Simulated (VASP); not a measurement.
# BAs: what each functional gives, and what it costs

Aim: compute the gap of BAs from the cheapest level upwards and hold each value against experiment. The levels: LDA, PBE, r2SCAN, TB-mBJ, AM05, HSE06, r2SCANh, r2SCAN0, HSE03, PBE-EpsX and PBE + SOC. LASPH is on for some levels and off for others; the table marks which. The start is a cell from a database of measured crystal structures.

Main program and level: VASP 6.6.1; LDA; plane waves and PAW (B, As), in the first sound run; inputs show where later runs differ.

**Measured values to reproduce.**

“Basic Physical Properties of Cubic Boron Arsenide” (2019, arxiv:1911.11281) reports for BAs, zinc blende, by UV-visible absorption (single crystal grown by chemical vapor transport, 300 K): band gap (indirect optical gap from absorption edge) 1.82 eV [room-temperature optical absorption edge, not a zero-temperature fundamental gap].

### Step 1. Starting point

It takes space group F-43m (No. 216, cubic). Conventional cell: a = 4.777 Å, b = 4.777 Å, c = 4.777 Å, α = 90.00°, β = 90.00°, γ = 90.00°. Nearest to B lie 4 As at 2.07 Å. Nearest to As lie 4 B at 2.07 Å. Farther neighbours are not listed.

Structure file:

```xyz
2
Lattice="0.0000 2.3885 2.3885 2.3885 0.0000 2.3885 2.3885 2.3885 0.0000" Properties=species:S:1:pos:R:3 pbc="T T T"
B     0.0000    0.0000    0.0000
As    1.1943    1.1943    1.1943
```

### Step 2. Bands with LDA, k 5×5×5

Levels along the symmetry lines show where the bands peak and cross; KPOINTS_OPT computes them in the converged potential. LDA, the lowest rung, knows the local density alone.

Input file INCAR:

```
SYSTEM = BAs
PREC = Accurate
ENCUT = 420
EDIFF = 1E-06
NELM = 100
ISMEAR = 0
SIGMA = 0.02
LREAL = .FALSE.
ALGO = Normal
GGA = CA
NBANDS = 16
LORBIT = 11
LWAVE = .FALSE.
LCHARG = .FALSE.
KPAR = 4
```

Input file POSCAR:

```
BAs
1.0
    0.0000000000      2.3885000000      2.3885000000
    2.3885000000      0.0000000000      2.3885000000
    2.3885000000      2.3885000000      0.0000000000
B As
1 1
Direct
    0.0000000000      0.0000000000      0.0000000000
    0.2500000000      0.2500000000      0.2500000000
```

Input file KPOINTS:

```
Automatic mesh
0
Gamma
5 5 5
0 0 0
```

Input file KPOINTS_OPT:

```
Line mode
16
Line-mode
Reciprocal
  0.00000000   0.00000000   0.00000000 GAMMA
  0.50000000   0.00000000   0.50000000 X

  0.50000000   0.00000000   0.50000000 X
  0.50000000   0.25000000   0.75000000 W

  0.50000000   0.25000000   0.75000000 W
  0.37500000   0.37500000   0.75000000 K

  0.37500000   0.37500000   0.75000000 K
  0.00000000   0.00000000   0.00000000 GAMMA

  0.00000000   0.00000000   0.00000000 GAMMA
  0.50000000   0.50000000   0.50000000 L

  0.50000000   0.50000000   0.50000000 L
  0.62500000   0.25000000   0.62500000 U

  0.62500000   0.25000000   0.62500000 U
  0.50000000   0.25000000   0.75000000 W

  0.50000000   0.25000000   0.75000000 W
  0.50000000   0.50000000   0.50000000 L

  0.50000000   0.50000000   0.50000000 L
  0.37500000   0.37500000   0.75000000 K

  0.62500000   0.25000000   0.62500000 U
  0.50000000   0.00000000   0.50000000 X
```

PAW data sets: B and As (PBE family, release 64).

Started as:

```console
> mpirun -np 4 vasp_std
```

Numbers of over 12 decimals in the logs are rounded to 6 here.

The log of the run:

```text
[banner, memory and clock lines left out]
running    4 mpi-ranks, on    1 nodes
 distrk:  each k-point on    1 cores,    4 groups
 distr:  one band on    1 cores,    1 groups

 POSCAR found type information on POSCAR B As
 POSCAR found :  2 types and       2 ions
|                                                                             |
|               ----> ADVICE to this user running VASP <----                  |
|                                                                             |
|     You enforced a specific xc type in the INCAR file but a different       |
|     [... a line on the potential file left out ...]
|     I HOPE YOU KNOW WHAT YOU ARE DOING!                                     |
|                                                                             |

 LDA part: xc-table for (Slater(with rela. corr.)+CA(PZ))
 , standard interpolation
 POSCAR, INCAR and KPOINTS ok, starting setup
 FFT: planning ... GRIDC
 FFT: planning ... GRID_SOFT
 FFT: planning ... GRID
 WAVECAR not read
 entering main loop
       N       E                     dE             d eps       ncg     rms          rms(c)
DAV:   1     0.818867183844E+01    0.81887E+01   -0.31661E+03   320   0.368E+02
DAV:   2    -0.129488082909E+02   -0.21137E+02   -0.20184E+02   440   0.855E+01
DAV:   3    -0.134385223730E+02   -0.48971E+00   -0.48935E+00   368   0.105E+01
DAV:   4    -0.134391960429E+02   -0.67367E-03   -0.67366E-03   416   0.470E-01
DAV:   5    -0.134391968741E+02   -0.83123E-06   -0.83118E-06   368   0.162E-02    0.482E+00
DAV:   6    -0.128480792099E+02    0.59112E+00   -0.13641E+00   400   0.338E+00    0.229E+00
DAV:   7    -0.127648710424E+02    0.83208E-01   -0.15053E-01   408   0.145E+00    0.930E-01
DAV:   8    -0.127521146735E+02    0.12756E-01   -0.17430E-02   392   0.553E-01    0.107E-01
DAV:   9    -0.127521935664E+02   -0.78893E-04   -0.75291E-04   344   0.125E-01    0.520E-02
DAV:  10    -0.127521885364E+02    0.50300E-05   -0.67961E-05   392   0.342E-02    0.902E-03
DAV:  11    -0.127521879900E+02    0.54642E-06   -0.13397E-06   352   0.572E-03
   1 F= -.12752188E+02 E0= -.12752188E+02  d E =-.548097E-54
 Start KPOINTS_OPT (optional k-point list driver)
k-point batch [1-10\160]
       N       E                     dE             ncg
DAV:   1     0.294956910461E+03   -0.59587E+03      320
DAV:   2     0.809314454342E+02   -0.21403E+03      408
DAV:   3     0.730270347867E+02   -0.79044E+01      368
DAV:   4     0.730170156698E+02   -0.10019E-01      416
DAV:   5     0.730170072434E+02   -0.84264E-05      384
DAV:   6     0.730170072331E+02   -0.10259E-07      328
[...]
k-point batch [151-160\160]
       N       E                     dE             ncg
DAV:   1     0.117922788403E+03   -0.28604E+04      328
DAV:   2    -0.874322071334E+02   -0.20535E+03      424
DAV:   3    -0.918758052924E+02   -0.44436E+01      440
DAV:   4    -0.918825156621E+02   -0.67104E-02      368
DAV:   5    -0.918825255507E+02   -0.98886E-05      440
DAV:   6    -0.918825255742E+02   -0.23504E-07      368
```

Run time: 11 s. Hardware: 4 MPI ranks of AMD EPYC 7R43, shared host; peak memory 0.4 GiB; 40 s of CPU time.

Lines that name or quote the potential files are left out of all logs, and their timing lines are given in words.

From OUTCAR (step 2):

```text
ion  position               nearest neighbor table
   1  0.000  0.000  0.000-   2 2.07   2 2.07   2 2.07   2 2.07
   2  0.250  0.250  0.250-   1 2.07   1 2.07   1 2.07   1 2.07

  LATTYP: Found a face centered cubic cell.
 ALAT       =     4.7770000000

 Subroutine GETGRP returns: Found 24 space group operations
 (whereof 24 operations were pure point group operations)

The static configuration has the point symmetry T_d .

 Found     10 irreducible k-points:

   k-points           NKPTS =     10   k-points in BZ     NKDIM =     10   number of bands    NBANDS=     16

   dimension x,y,z NGX =    24 NGY =   24 NGZ =   24
   dimension x,y,z NGXF=    48 NGYF=   48 NGZF=   48

   ENCUT  =  420.0 eV  30.87 Ry    5.56 a.u.   5.64  5.64  5.64*2*pi/ulx,y,z

   NELECT =       8.0000    total number of electrons

 k-points in reciprocal lattice and weights: Automatic mesh
   0.00000000  0.00000000  0.00000000       0.008
   0.20000000  0.00000000  0.00000000       0.064
   0.40000000  0.00000000  0.00000000       0.064
   0.20000000  0.20000000  0.00000000       0.048
   0.40000000  0.20000000  0.00000000       0.192
  -0.40000000  0.20000000  0.00000000       0.192
  -0.20000000  0.20000000  0.00000000       0.096
   0.40000000  0.40000000  0.00000000       0.048
  -0.40000000  0.40000000  0.00000000       0.096
  -0.40000000  0.40000000  0.20000000       0.192

 average (electrostatic) potential at core
       1 -26.8396       2 -48.4629

 E-fermi :   6.1041

 k-point     1 :       0.0000    0.0000    0.0000
  band No.  band energies     occupation
      1      -9.5016      2.00000
      2       5.8880      2.00000
      3       5.8880      2.00000
      4       5.8880      2.00000
      5       9.1319      0.00000
      6       9.1319      0.00000
      7       9.1319      0.00000
      8      10.6053      0.00000
      9      15.2335      0.00000
    ...

 k-point     2 :       0.2000    0.0000    0.0000
  band No.  band energies     occupation
      1      -8.8543      2.00000
      2       2.1349      2.00000
      3       5.0097      2.00000
      4       5.0097      2.00000
      5       9.0784      0.00000
      6      10.2444      0.00000
      7      10.2444      0.00000
      8      13.0243      0.00000
      9      16.8935      0.00000
    ...

 k-point     3 :       0.4000    0.0000    0.0000
  band No.  band energies     occupation
      1      -7.1721      2.00000
      2      -2.0272      2.00000
      3       4.1762      2.00000
      4       4.1762      2.00000
      5       8.6459      0.00000
      6      10.6684      0.00000
      7      10.6684      0.00000
      8      14.5767      0.00000
      9      17.7455      0.00000
    ...

  Total       -0.4069215     -0.4069215     -0.4069215     -0.0000000      0.0000000      0.0000000
  in kB      -23.9229902    -23.9229902    -23.9229902     -0.0000000      0.0000000      0.0000000
  external PRESSURE =     -23.9229902 kB  Pullay stress =       0.0000000 kB

  energy-cutoff  :      420.00
  volume of cell :       27.25
      direct lattice vectors                 reciprocal lattice vectors
     0.000000000  2.388500000  2.388500000    -0.209336404  0.209336404  0.209336404
     2.388500000  0.000000000  2.388500000     0.209336404 -0.209336404  0.209336404
     2.388500000  2.388500000  0.000000000     0.209336404  0.209336404 -0.209336404

 POSITION                                       TOTAL-FORCE (eV/Angst)
 -----------------------------------------------------------------------------------
      0.00000      0.00000      0.00000        -0.000000     -0.000000     -0.000000
      1.19425      1.19425      1.19425         0.000000      0.000000      0.000000
 -----------------------------------------------------------------------------------
    total drift:                                0.000000      0.000000      0.000000

  FREE ENERGIE OF THE ION-ELECTRON SYSTEM (eV)
  ---------------------------------------------------
  free  energy   TOTEN  =       -12.7521879900 eV

  energy  without entropy=      -12.7521879900  energy(sigma->0) =      -12.75218799

 total charge
# of ion       s       p       d       tot
------------------------------------------
    1        0.638   1.183   0.000   1.821
    2        1.177   1.680   0.086   2.943
--------------------------------------------------
tot          1.816   2.863   0.086   4.765

[... 3 further parts left out ...]
```

Spin-orbit coupling is off here; it would split degenerate levels, and it lifts a valence top of As p states by about 0.1 eV. The PAW data sets were made with PBE, though LDA sets exist; this is a small mismatch. At this level the cell is under a tension of 2.4 GPa, so at these settings it is away from equilibrium.

Numbers from this step:

```
SCF cycles                        : 11
electrons                         : 8
bands                             : 16
irreducible k-points              : 10
symmetry operations               : 24
free energy (TOTEN)               : -12.75 eV
Fermi energy                      : 6.104 eV
pressure                          : -2.392 GPa
metallic                          : no
least gap on mesh and path        : 1.109 eV
least direct gap on mesh and path : 3.244 eV
valence top at k                  : 0, 0, 0
conduction bottom at k            : 0.4, 0.4, 0
least direct gap at k             : 0, 0, 0
```

Electronic bands along the path, in eV, zero at the valence-band top; v1 is the highest filled band, c1 the lowest empty one:

```csv
point,v3,v2,v1,c1,c2,c3,c4
Γ,0.00,0.00,0.00,3.24,3.24,3.24,4.72
0.53 of the way,-4.43,-2.88,-2.88,1.50,4.16,7.69,7.69
X,-8.44,-4.09,-4.09,1.33,1.40,11.25,11.25
0.47 of the way,-8.25,-4.76,-4.67,2.68,2.72,9.81,10.07
W,-7.95,-5.53,-5.23,5.16,5.87,6.68,7.04
0.53 of the way,-8.00,-5.86,-4.24,3.14,5.55,8.06,8.58
K,-8.05,-5.99,-3.49,1.97,5.47,9.14,9.67
0.47 of the way,-5.45,-4.09,-1.29,3.90,5.08,5.95,6.93
Γ,0.00,0.00,0.00,3.24,3.24,3.24,4.72
0.53 of the way,-5.31,-1.23,-1.23,3.01,4.68,4.68,8.01
L,-8.77,-1.82,-1.82,2.70,4.74,4.74,8.68
0.53 of the way,-8.32,-4.45,-2.65,2.90,6.06,6.62,8.65
U,-8.05,-5.99,-3.49,1.97,5.47,9.14,9.67
0.53 of the way,-7.99,-5.82,-4.41,3.44,5.57,7.85,8.33
W,-7.95,-5.53,-5.23,5.16,5.87,6.68,7.04
0.47 of the way,-8.19,-4.76,-3.24,3.97,4.80,7.54,8.99
L,-8.77,-1.82,-1.82,2.70,4.74,4.74,8.68
0.47 of the way,-8.42,-4.02,-2.50,3.06,5.63,6.23,8.87
K,-8.05,-5.99,-3.49,1.97,5.47,9.14,9.67
jump to U,-8.05,-5.99,-3.49,1.97,5.47,9.14,9.67
0.53 of the way,-8.34,-4.85,-3.96,1.50,2.57,10.67,10.75
X,-8.44,-4.09,-4.09,1.33,1.40,11.25,11.25
```

Of the projections kept (B, As), the largest for each band there; the rest of the weight can lie on other orbitals:

```csv
point,v3,v2,v1,c1,c2,c3,c4
Γ,As 0.51,As 0.51,As 0.51,As 0.68,As 0.68,As 0.68,B 0.56
X,B 0.58,As 0.57,As 0.57,As 0.61,B 0.51,B 0.54,B 0.54
W,B 0.62,As 0.66,As 0.54,B 0.71,B 0.67,As 1.00,As 0.65
K,B 0.59,As 0.61,As 0.57,As 0.55,B 0.57,As 0.51,As 0.52
Γ,As 0.51,As 0.51,As 0.51,As 0.68,As 0.68,As 0.68,B 0.56
L,As 0.51,As 0.55,As 0.55,B 0.51,As 0.65,As 0.65,B 0.75
```

The electronic bands as a text plot (rows in eV, shown from -8.0 to 4.7 only):

```
    4.5 | +                   +   +  ++    +     + +++++ +    +
    3.9 |    +      +        ++++   +                +
    3.4 |+    +        +   ++   ++++++     +          ++  +
    2.9 | +                           +++++ +   +       ++ +
    2.3 |  +   +   +    +++                  ++             +  +
    1.8 |   +   + +                            +             ++
    1.3 |    +++++                                             ++
    0.7 |
    0.2 |                        **
   -0.3 |*                     *** **
   -0.8 | *                   * *  * *
   -1.4 |  *                 *  *     **
   -1.9 |   *               *       *   ****           ***
   -2.4 |                  *   *            *         ** ***
   -3.0 |   ***           *   *            * *       *    * *
   -3.5 |      *        **     *     *        **      *      **
   -4.0 |       ***          **             *   *   *          **
   -4.6 |    *     *   *                           * *     *
   -5.1 |     *     ***     *         *      *   **            *
   -5.6 |            ***   * *                   ****       * *
   -6.1 |               ***                   ***            *
   -6.7 |      *            *          *
   -7.2 |                  *
   -7.7 |       *    *** **             *     *  ****
         Γ       X    W  K        Γ      L     U  W     L   K|U X
```

The gap is 1.11 eV, indirect, from Γ to a point between the labelled ones. The gap lies -0.71 eV from the measured 1.82 eV.

[end of part 1 of 7]

[Lines on the potential files, build, host, timing and source positions are cut from VASP's logs without a mark.]

[Logs are printed without paths, hosts, clocks, repeated set-up lines and the standing remarks that a program may print on its own settings, such as how far it seeks lower states.]

[Hosts, paths, dates, database ids (printed as entryN), source tags and the programs' standing remarks are cut or masked in the printed files.]

[A measured line is paired with the nearest computed mode of its activity, which favours agreement.]

[In band tables of VASP the shares of atoms and orbitals are scaled to a sum of 1 inside the atoms' spheres.]
